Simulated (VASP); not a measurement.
# Te2W in VASP: further runs

One slab, Te2W, is run at these levels: PBE; tasks: single point.

Everything below comes from runs of VASP 6.6.1. Logs are shortened: lines on timing, memory, paths and dates and some standing lists are left out, and cuts for length are marked.

## Step 1: Starting point

The cell holds a slab with vacuum, 3 atoms: a = 3.561 Å, b = 3.561 Å, c = 9.587 Å, α = 90.00°, β = 90.00°, γ = 120.00°.

## Step 2: Single point, PBE

Contents of INCAR:

```
SYSTEM = Te2W
ALGO     = Normal         ! electronic algorithm
DIPOL    = 0.5 0.5 0.500
EDIFF    = 1E-7           ! SCF threshold, eV
ENCUT    = 460            ! plane-wave cutoff, eV
GGA      = PE             ! functional
IDIPOL   = 3            
ISIF     = 2              ! what is computed and relaxed
ISMEAR   = 0              ! smearing method
LASPH    = .TRUE.         ! aspherical terms in the spheres
LCHARG   = .FALSE.        ! write CHGCAR
LDIPOL   = .TRUE.       
LREAL    = .FALSE.        ! projectors in reciprocal space
LVACPOTAV= .TRUE.       
LVHAR    = .TRUE.       
LWAVE    = .FALSE.        ! write WAVECAR
NBANDS   = 24             ! bands
NELM     = 120            ! most SCF steps
PREC     = Accurate       ! precision mode
SIGMA    = 0.05           ! smearing width, eV
```

Contents of KPOINTS:

```
k-points
0
G
  6 6 1
  0 0 0
```

Contents of POSCAR:

```
Te2W
1.0
    3.5605951600      0.0000000000      0.0000000000
   -1.7802975800      3.0835658600      0.0000000000
    0.0000000000      0.0000000000      9.5865735768
Te W
2 1
Direct
    0.3333333333      0.6666666667      0.3129376702
    0.3333333333      0.6666666667      0.6870623298
    0.0000000000      0.0000000000      0.5000000000
```

Potentials or basis: VASP PAW PBE potentials, release 64 (Te, W_sv).

Command:

```console
$ cat potpaw_PBE.64/Te/POTCAR potpaw_PBE.64/W_sv/POTCAR > POTCAR
$ mpirun -np 1 vasp_std > vasp.out
```

OUTCAR:

```text
SYSTEM = Te2W
   EDIFF = 1E-7
   ENCUT = 460
   GGA = PE
   ISIF = 2
   ISMEAR = 0
   LASPH = .TRUE.
   LREAL = .FALSE.
   NELM = 120
   PREC = Accurate

 Found      7 irreducible k-points:

 Following reciprocal coordinates:
            Coordinates               Weight
  0.000000  0.000000  0.000000      1.000000
  0.166667 -0.000000  0.000000      6.000000
  0.333333 -0.000000  0.000000      6.000000
  0.500000  0.000000  0.000000      3.000000
  0.166667  0.166667  0.000000      6.000000
  0.333333  0.166667  0.000000     12.000000
   k-points           NKPTS =      7   k-points in BZ     NKDIM =      7   number of bands    NBANDS=     24
   number of dos      NEDOS =    301   number of ions     NIONS =      3
   total plane-waves  NPLWV =  54880
   dimension x,y,z NGX =    28 NGY =   28 NGZ =   70
   dimension x,y,z NGXF=    56 NGYF=   56 NGZF=  140
   ions per type =               2   1
   NGX,Y,Z   is equivalent  to a cutoff of  13.07, 13.07, 12.14 a.u.
   NGXF,Y,Z  is equivalent  to a cutoff of  26.15, 26.15, 24.28 a.u.
 SYSTEM =  Te2W
   PREC   = accura    normal or accurate (medium, high low for compatibility)
   ISTART =      0    job   : 0-new  1-cont  2-samecut
   ICHARG =      2    charge: 1-file 2-atom 10-const
   ISPIN  =      1    spin polarized calculation?
   LNONCOLLINEAR =      F non collinear calculations
   LSORBIT =      F    spin-orbit coupling
   LASPH  =      T    aspherical Exc in radial PAW
   ENCUT  =  460.0 eV  33.81 Ry    5.81 a.u.   6.23  6.23 16.76*2*pi/ulx,y,z
   NELM   =    120;   NELMIN=  2; NELMDL= -5     # of ELM steps
   EDIFF  = 0.1E-06   stopping-criterion for ELM
   LREAL  =      F    real-space projection
   EDIFFG = 0.1E-05   stopping-criterion for IOM
   NSW    =      0    number of steps for IOM
   IBRION =     -1    ionic relax: 0-MD 1-quasi-New 2-CG
   NFREE  =      0    steps in history (QN), initial steepest desc. (CG)
   ISIF   =      2    stress and relaxation
   ISYM   =      2    0-nonsym 1-usesym 2-fastsym
   POTIM  = 0.5000    time-step for ionic-motion
   TEBEG  =    0.0;   TEEND  =   0.0 temperature during run
   PSTRESS=    0.0 pullay stress
   NELECT =      26.0000    total number of electrons
   NUPDOWN=      -1.0000    fix difference up-down
   EMIN   =  10.00;   EMAX   =-10.00  energy-range for DOS
   EFERMI =   0.00;   METHOD = LEGACY
   ISMEAR =     0;   SIGMA  =   0.05  broadening in eV -4-tet -1-fermi 0-gaus
   EFERMI_NEDOS =   21; number of points for ismear=-14 and -15
   IALGO  =     38    algorithm
   IMIX   =      4    mixing-type and parameters
     AMIX     =   0.40;   BMIX     =  1.00
     AMIX_MAG =   1.60;   BMIX_MAG =  1.00
  volume/ion in A,a.u.               =      35.08       236.76
  Fermi-wavevector in a.u.,A,eV,Ry     =   1.027195  1.941117 14.355907  1.055129
  Thomas-Fermi vector in A             =   2.161127
   LORBIT       =      0    0 simple, 1 ext, 2 COOP (PROOUT), +10 PAW based schemes
   GGA     = PE    functional components
   LHFCALC =     F    Hartree Fock is set to
   AEXX    =    0.0000 exact exchange contribution
   IVDW    =     0    specifies the selected vdW correction
   LEPSILON=     F    determine dielectric tensor
   LRPA    =     F    only Hartree local field effects (RPA)
 non-spin polarized calculation
 Gauss-broadening in eV      SIGMA  =   0.05
  energy-cutoff  :      460.00
  volume of cell :      105.25
 maximum number of plane-waves:      2374
 NGX is ok and might be reduce to    28
   NGX = 13   NGY = 13   NGZ = 33

 dipolmoment           0.000000      0.000000      0.000000 electrons x Angstroem

 number of electron      26.0000002 magnetization

 dipolmoment           0.000000      0.000000     -0.000000 electrons x Angstroem

 Free energy of the ion-electron system (eV)
  ---------------------------------------------------
  ext. energy  EPLUGINS =         0.00000000
  ---------------------------------------------------
  free energy    TOTEN  =       -19.39556295 eV

  energy without entropy =      -19.39556295  energy(sigma->0) =      -19.39556295

 E-fermi :   4.5990     XC(G=0):  -8.2353

 val. band max:        4.2992167807   @ k =   0.3333   0.3333   0.0000
 cond. band min:       5.3173481896   @ k =   0.3333   0.3333   0.0000
 fundamental gap:      1.0181314089
 Fermi energy:         4.5990274198

 k-point     1 :       0.0000    0.0000    0.0000
  band No.  band energies     occupation
      1     -69.6308      2.00000
      2     -33.8374      2.00000
      3     -33.8120      2.00000
      4     -33.8120      2.00000
      5      -8.7103      2.00000
      6      -7.4799      2.00000
[... 16 lines left out ...]
     23      13.1160      0.00000
     24      13.8811      0.00000

 k-point     2 :       0.1667   -0.0000    0.0000
  band No.  band energies     occupation
      1     -69.6300      2.00000
      2     -33.8362      2.00000
      3     -33.8325      2.00000
      4     -33.8178      2.00000
      5      -8.3206      2.00000
      6      -7.2335      2.00000
[... 16 lines left out ...]
     23      14.2634      0.00000
     24      14.5062      0.00000

 k-point     3 :       0.3333   -0.0000    0.0000
  band No.  band energies     occupation
      1     -69.6284      2.00000
      2     -33.8841      2.00000
      3     -33.8293      2.00000
      4     -33.8226      2.00000
      5      -7.3328      2.00000
      6      -6.6266      2.00000
[... 16 lines left out ...]
     23      13.9886      0.00000
     24      14.0469      0.00000

 k-point     4 :       0.5000    0.0000    0.0000
  band No.  band energies     occupation
      1     -69.6276      2.00000
      2     -33.9079      2.00000
      3     -33.8350      2.00000
      4     -33.8176      2.00000
      5      -6.6259      2.00000
      6      -6.2276      2.00000
[... 16 lines left out ...]
     23      13.1167      0.00000
     24      13.1265      0.00000

 k-point     5 :       0.1667    0.1667    0.0000
  band No.  band energies     occupation
      1     -69.6288      2.00000
      2     -33.8677      2.00000
      3     -33.8309      2.00000
      4     -33.8250      2.00000
      5      -7.6226      2.00000
      6      -6.7985      2.00000
[... 16 lines left out ...]
     23      13.1067      0.00000
     24      13.8229      0.00000

 k-point     6 :       0.3333    0.1667    0.0000
  band No.  band energies     occupation
      1     -69.6277      2.00000
      2     -33.8959      2.00000
      3     -33.8471      2.00000
      4     -33.8176      2.00000
      5      -6.6740      2.00000
      6      -6.2364      2.00000
[... 16 lines left out ...]
     23      12.7643      0.00000
     24      13.8968      0.00000

 [... further k-points ...]

------------------------ aborting loop because EDIFF is reached ----------------------------------------

  FORCE on cell =-STRESS in cart. coord.  units (eV):
  Direction    XX          YY          ZZ          XY          YZ          ZX
  --------------------------------------------------------------------------------------
  -------------------------------------------------------------------------------------
  Total        0.2783520      0.2783520      1.4612007      0.0000000      0.0000000     -0.0000000
  in kB        4.2370707      4.2370707     22.2423788      0.0000000      0.0000000     -0.0000000
  external PRESSURE =      10.2388401 kB  Pullay stress =       0.0000000 kB

 VOLUME and BASIS-vectors are now :
 -----------------------------------------------------------------------------
  energy-cutoff  :      460.00
  volume of cell :      105.25
      direct lattice vectors                 reciprocal lattice vectors
     3.560595160  0.000000000  0.000000000     0.280851924  0.162149934  0.000000000
    -1.780297580  3.083565860  0.000000000     0.000000000  0.324299868  0.000000000
     0.000000000  0.000000000  9.586573577     0.000000000  0.000000000  0.104312557

 POSITION                                       TOTAL-FORCE (eV/Angst)
 -----------------------------------------------------------------------------------
     -0.00000      2.05571      3.00000         0.000000     -0.000000     -0.305235
     -0.00000      2.05571      6.58657         0.000000     -0.000000      0.305235
      0.00000      0.00000      4.79329        -0.000000      0.000000      0.000000
 -----------------------------------------------------------------------------------
    total drift:                                0.000000     -0.000000     -0.000000

  FREE ENERGIE OF THE ION-ELECTRON SYSTEM (eV)
  ---------------------------------------------------
  free  energy   TOTEN  =       -19.3955629518 eV

  energy  without entropy=      -19.3955629518  energy(sigma->0) =      -19.39556295
```

stdout:

```text
POSCAR found type information on POSCAR TeW
 POSCAR found :  2 types and       3 ions
 scaLAPACK will be used
 LDA part: xc-table for (Slater+PW92), standard interpolation
 POSCAR, INCAR and KPOINTS ok, starting setup
 FFT: planning ... GRIDC
[... 61 lines left out ...]
|           W    W  A    A  R    R  N    N  II  N    N   GGGG   !!!           |
|                                                                             |
|     Did not find any points to average over, which means that no vacuum     |
|     field-free region was found. Please increase the size of  your cell     |
|     in the dimension of the dipole correction to obtain accurate            |
|     workfunction values.                                                    |
|                                                                             |
 -----------------------------------------------------------------------------
```

Run time: 16 s. Hardware: 1 thread of AMD EPYC 9R14 (Zen 4), shared host; peak memory 0.19 GiB.

These settings aren't checked as converged: the numbers below hold their error.

Results:

```yaml
Free_energy: -19.3956 eV
Largest_force: 0.305 eV/Å
Band_gap_on_the_k_mesh: 1.02 eV, direct
```

Caveat: spin-orbit coupling is left out, which moves the levels of the heavy elements.

## Step 3: Single point, PBE

INCAR is that of step 2.

Contents of KPOINTS:

```
k-points
0
G
  7 7 1
  0 0 0
```

POSCAR is that of step 2.

Potentials or basis: VASP PAW PBE potentials, release 64 (Te, W_sv).

Command:

```console
$ cat potpaw_PBE.64/Te/POTCAR potpaw_PBE.64/W_sv/POTCAR > POTCAR
$ mpirun -np 1 vasp_std > vasp.out
```

OUTCAR:

```text
SYSTEM = Te2W
   EDIFF = 1E-7
   ENCUT = 460
   GGA = PE
   ISIF = 2
   ISMEAR = 0
   LASPH = .TRUE.
   LREAL = .FALSE.
   NELM = 120
   PREC = Accurate

 Found      8 irreducible k-points:

 Following reciprocal coordinates:
            Coordinates               Weight
  0.000000  0.000000  0.000000      1.000000
  0.142857  0.000000  0.000000      6.000000
  0.285714 -0.000000  0.000000      6.000000
  0.428571 -0.000000  0.000000      6.000000
  0.142857  0.142857  0.000000      6.000000
  0.285714  0.142857  0.000000     12.000000
   k-points           NKPTS =      8   k-points in BZ     NKDIM =      8   number of bands    NBANDS=     24
   number of dos      NEDOS =    301   number of ions     NIONS =      3
   total plane-waves  NPLWV =  54880
   dimension x,y,z NGX =    28 NGY =   28 NGZ =   70
   dimension x,y,z NGXF=    56 NGYF=   56 NGZF=  140
   ions per type =               2   1
   NGX,Y,Z   is equivalent  to a cutoff of  13.07, 13.07, 12.14 a.u.
   NGXF,Y,Z  is equivalent  to a cutoff of  26.15, 26.15, 24.28 a.u.
 SYSTEM =  Te2W
   PREC   = accura    normal or accurate (medium, high low for compatibility)
   ISTART =      0    job   : 0-new  1-cont  2-samecut
   ICHARG =      2    charge: 1-file 2-atom 10-const
   ISPIN  =      1    spin polarized calculation?
   LNONCOLLINEAR =      F non collinear calculations
   LSORBIT =      F    spin-orbit coupling
   LASPH  =      T    aspherical Exc in radial PAW
   ENCUT  =  460.0 eV  33.81 Ry    5.81 a.u.   6.23  6.23 16.76*2*pi/ulx,y,z
   NELM   =    120;   NELMIN=  2; NELMDL= -5     # of ELM steps
   EDIFF  = 0.1E-06   stopping-criterion for ELM
   LREAL  =      F    real-space projection
   EDIFFG = 0.1E-05   stopping-criterion for IOM
   NSW    =      0    number of steps for IOM
   IBRION =     -1    ionic relax: 0-MD 1-quasi-New 2-CG
   NFREE  =      0    steps in history (QN), initial steepest desc. (CG)
   ISIF   =      2    stress and relaxation
   ISYM   =      2    0-nonsym 1-usesym 2-fastsym
   POTIM  = 0.5000    time-step for ionic-motion
   TEBEG  =    0.0;   TEEND  =   0.0 temperature during run
   PSTRESS=    0.0 pullay stress
   NELECT =      26.0000    total number of electrons
   NUPDOWN=      -1.0000    fix difference up-down
   EMIN   =  10.00;   EMAX   =-10.00  energy-range for DOS
   EFERMI =   0.00;   METHOD = LEGACY
   ISMEAR =     0;   SIGMA  =   0.05  broadening in eV -4-tet -1-fermi 0-gaus
   EFERMI_NEDOS =   21; number of points for ismear=-14 and -15
   IALGO  =     38    algorithm
   IMIX   =      4    mixing-type and parameters
     AMIX     =   0.40;   BMIX     =  1.00
     AMIX_MAG =   1.60;   BMIX_MAG =  1.00
  volume/ion in A,a.u.               =      35.08       236.76
  Fermi-wavevector in a.u.,A,eV,Ry     =   1.027195  1.941117 14.355907  1.055129
  Thomas-Fermi vector in A             =   2.161127
   LORBIT       =      0    0 simple, 1 ext, 2 COOP (PROOUT), +10 PAW based schemes
   GGA     = PE    functional components
   LHFCALC =     F    Hartree Fock is set to
   AEXX    =    0.0000 exact exchange contribution
   IVDW    =     0    specifies the selected vdW correction
   LEPSILON=     F    determine dielectric tensor
   LRPA    =     F    only Hartree local field effects (RPA)
 non-spin polarized calculation
 Gauss-broadening in eV      SIGMA  =   0.05
  energy-cutoff  :      460.00
  volume of cell :      105.25
 maximum number of plane-waves:      2372
 NGX is ok and might be reduce to    28
   NGX = 13   NGY = 13   NGZ = 33

 dipolmoment           0.000000      0.000000      0.000000 electrons x Angstroem

 number of electron      26.0000002 magnetization

 dipolmoment           0.000000      0.000000     -0.000000 electrons x Angstroem

 Free energy of the ion-electron system (eV)
  ---------------------------------------------------
  ext. energy  EPLUGINS =         0.00000000
  ---------------------------------------------------
  free energy    TOTEN  =       -19.39980602 eV

  energy without entropy =      -19.39980602  energy(sigma->0) =      -19.39980602

 E-fermi :   4.5594     XC(G=0):  -8.2354

 val. band max:        4.0865982884   @ k =   0.2857   0.2857   0.0000
 cond. band min:       5.6137083442   @ k =   0.2857   0.2857   0.0000
 fundamental gap:      1.5271100557
 Fermi energy:         4.5594439810

 k-point     1 :       0.0000    0.0000    0.0000
  band No.  band energies     occupation
      1     -69.6331      2.00000
      2     -33.8345      2.00000
      3     -33.8164      2.00000
      4     -33.8164      2.00000
      5      -8.7097      2.00000
      6      -7.4795      2.00000
[... 16 lines left out ...]
     23      13.1162      0.00000
     24      13.8811      0.00000

 k-point     2 :       0.1429    0.0000    0.0000
  band No.  band energies     occupation
      1     -69.6325      2.00000
      2     -33.8346      2.00000
      3     -33.8308      2.00000
      4     -33.8207      2.00000
      5      -8.4210      2.00000
      6      -7.2967      2.00000
[... 16 lines left out ...]
     23      14.0218      0.00000
     24      14.1994      0.00000

 k-point     3 :       0.2857   -0.0000    0.0000
  band No.  band energies     occupation
      1     -69.6312      2.00000
      2     -33.8752      2.00000
      3     -33.8305      2.00000
      4     -33.8224      2.00000
      5      -7.6457      2.00000
      6      -6.8146      2.00000
[... 16 lines left out ...]
     23      14.3894      0.00000
     24      14.5053      0.00000

 k-point     4 :       0.4286   -0.0000    0.0000
  band No.  band energies     occupation
      1     -69.6301      2.00000
      2     -33.9075      2.00000
      3     -33.8382      2.00000
      4     -33.8156      2.00000
      5      -6.7861      2.00000
      6      -6.3139      2.00000
[... 16 lines left out ...]
     23      13.2569      0.00000
     24      13.2994      0.00000

 k-point     5 :       0.1429    0.1429    0.0000
  band No.  band energies     occupation
      1     -69.6315      2.00000
      2     -33.8615      2.00000
      3     -33.8303      2.00000
      4     -33.8247      2.00000
      5      -7.8856      2.00000
      6      -6.9610      2.00000
[... 16 lines left out ...]
     23      13.3184      0.00000
     24      13.8205      0.00000

 k-point     6 :       0.2857    0.1429    0.0000
  band No.  band energies     occupation
      1     -69.6304      2.00000
      2     -33.8928      2.00000
      3     -33.8442      2.00000
      4     -33.8171      2.00000
      5      -7.0292      2.00000
      6      -6.4424      2.00000
[... 16 lines left out ...]
     23      12.8490      0.00000
     24      14.2292      0.00000

 [... further k-points ...]

------------------------ aborting loop because EDIFF is reached ----------------------------------------

  FORCE on cell =-STRESS in cart. coord.  units (eV):
  Direction    XX          YY          ZZ          XY          YZ          ZX
  --------------------------------------------------------------------------------------
  -------------------------------------------------------------------------------------
  Total        0.2853677      0.2853677      1.4337048     -0.0000000      0.0000000     -0.0000000
  in kB        4.3438632      4.3438632     21.8238355     -0.0000000      0.0000000     -0.0000000
  external PRESSURE =      10.1705206 kB  Pullay stress =       0.0000000 kB

 VOLUME and BASIS-vectors are now :
 -----------------------------------------------------------------------------
  energy-cutoff  :      460.00
  volume of cell :      105.25
      direct lattice vectors                 reciprocal lattice vectors
     3.560595160  0.000000000  0.000000000     0.280851924  0.162149934  0.000000000
    -1.780297580  3.083565860  0.000000000     0.000000000  0.324299868  0.000000000
     0.000000000  0.000000000  9.586573577     0.000000000  0.000000000  0.104312557

 POSITION                                       TOTAL-FORCE (eV/Angst)
 -----------------------------------------------------------------------------------
     -0.00000      2.05571      3.00000        -0.000000      0.000000     -0.297411
     -0.00000      2.05571      6.58657        -0.000000      0.000000      0.297411
      0.00000      0.00000      4.79329         0.000000     -0.000000      0.000000
 -----------------------------------------------------------------------------------
    total drift:                                0.000000     -0.000000     -0.000000

  FREE ENERGIE OF THE ION-ELECTRON SYSTEM (eV)
  ---------------------------------------------------
  free  energy   TOTEN  =       -19.3998060175 eV

  energy  without entropy=      -19.3998060175  energy(sigma->0) =      -19.39980602
```

Wall time 18 s (1 thread of AMD EPYC 9R14 (Zen 4), shared host); peak memory 0.19 GiB.

These settings aren't checked as converged: the numbers below hold their error.

What came out:

* Free energy: -19.3998 eV
* Largest force: 0.297 eV/Å
* Band gap on the k mesh: 1.53 eV, direct

Caveat: spin-orbit coupling is left out, which moves the levels of the heavy elements.
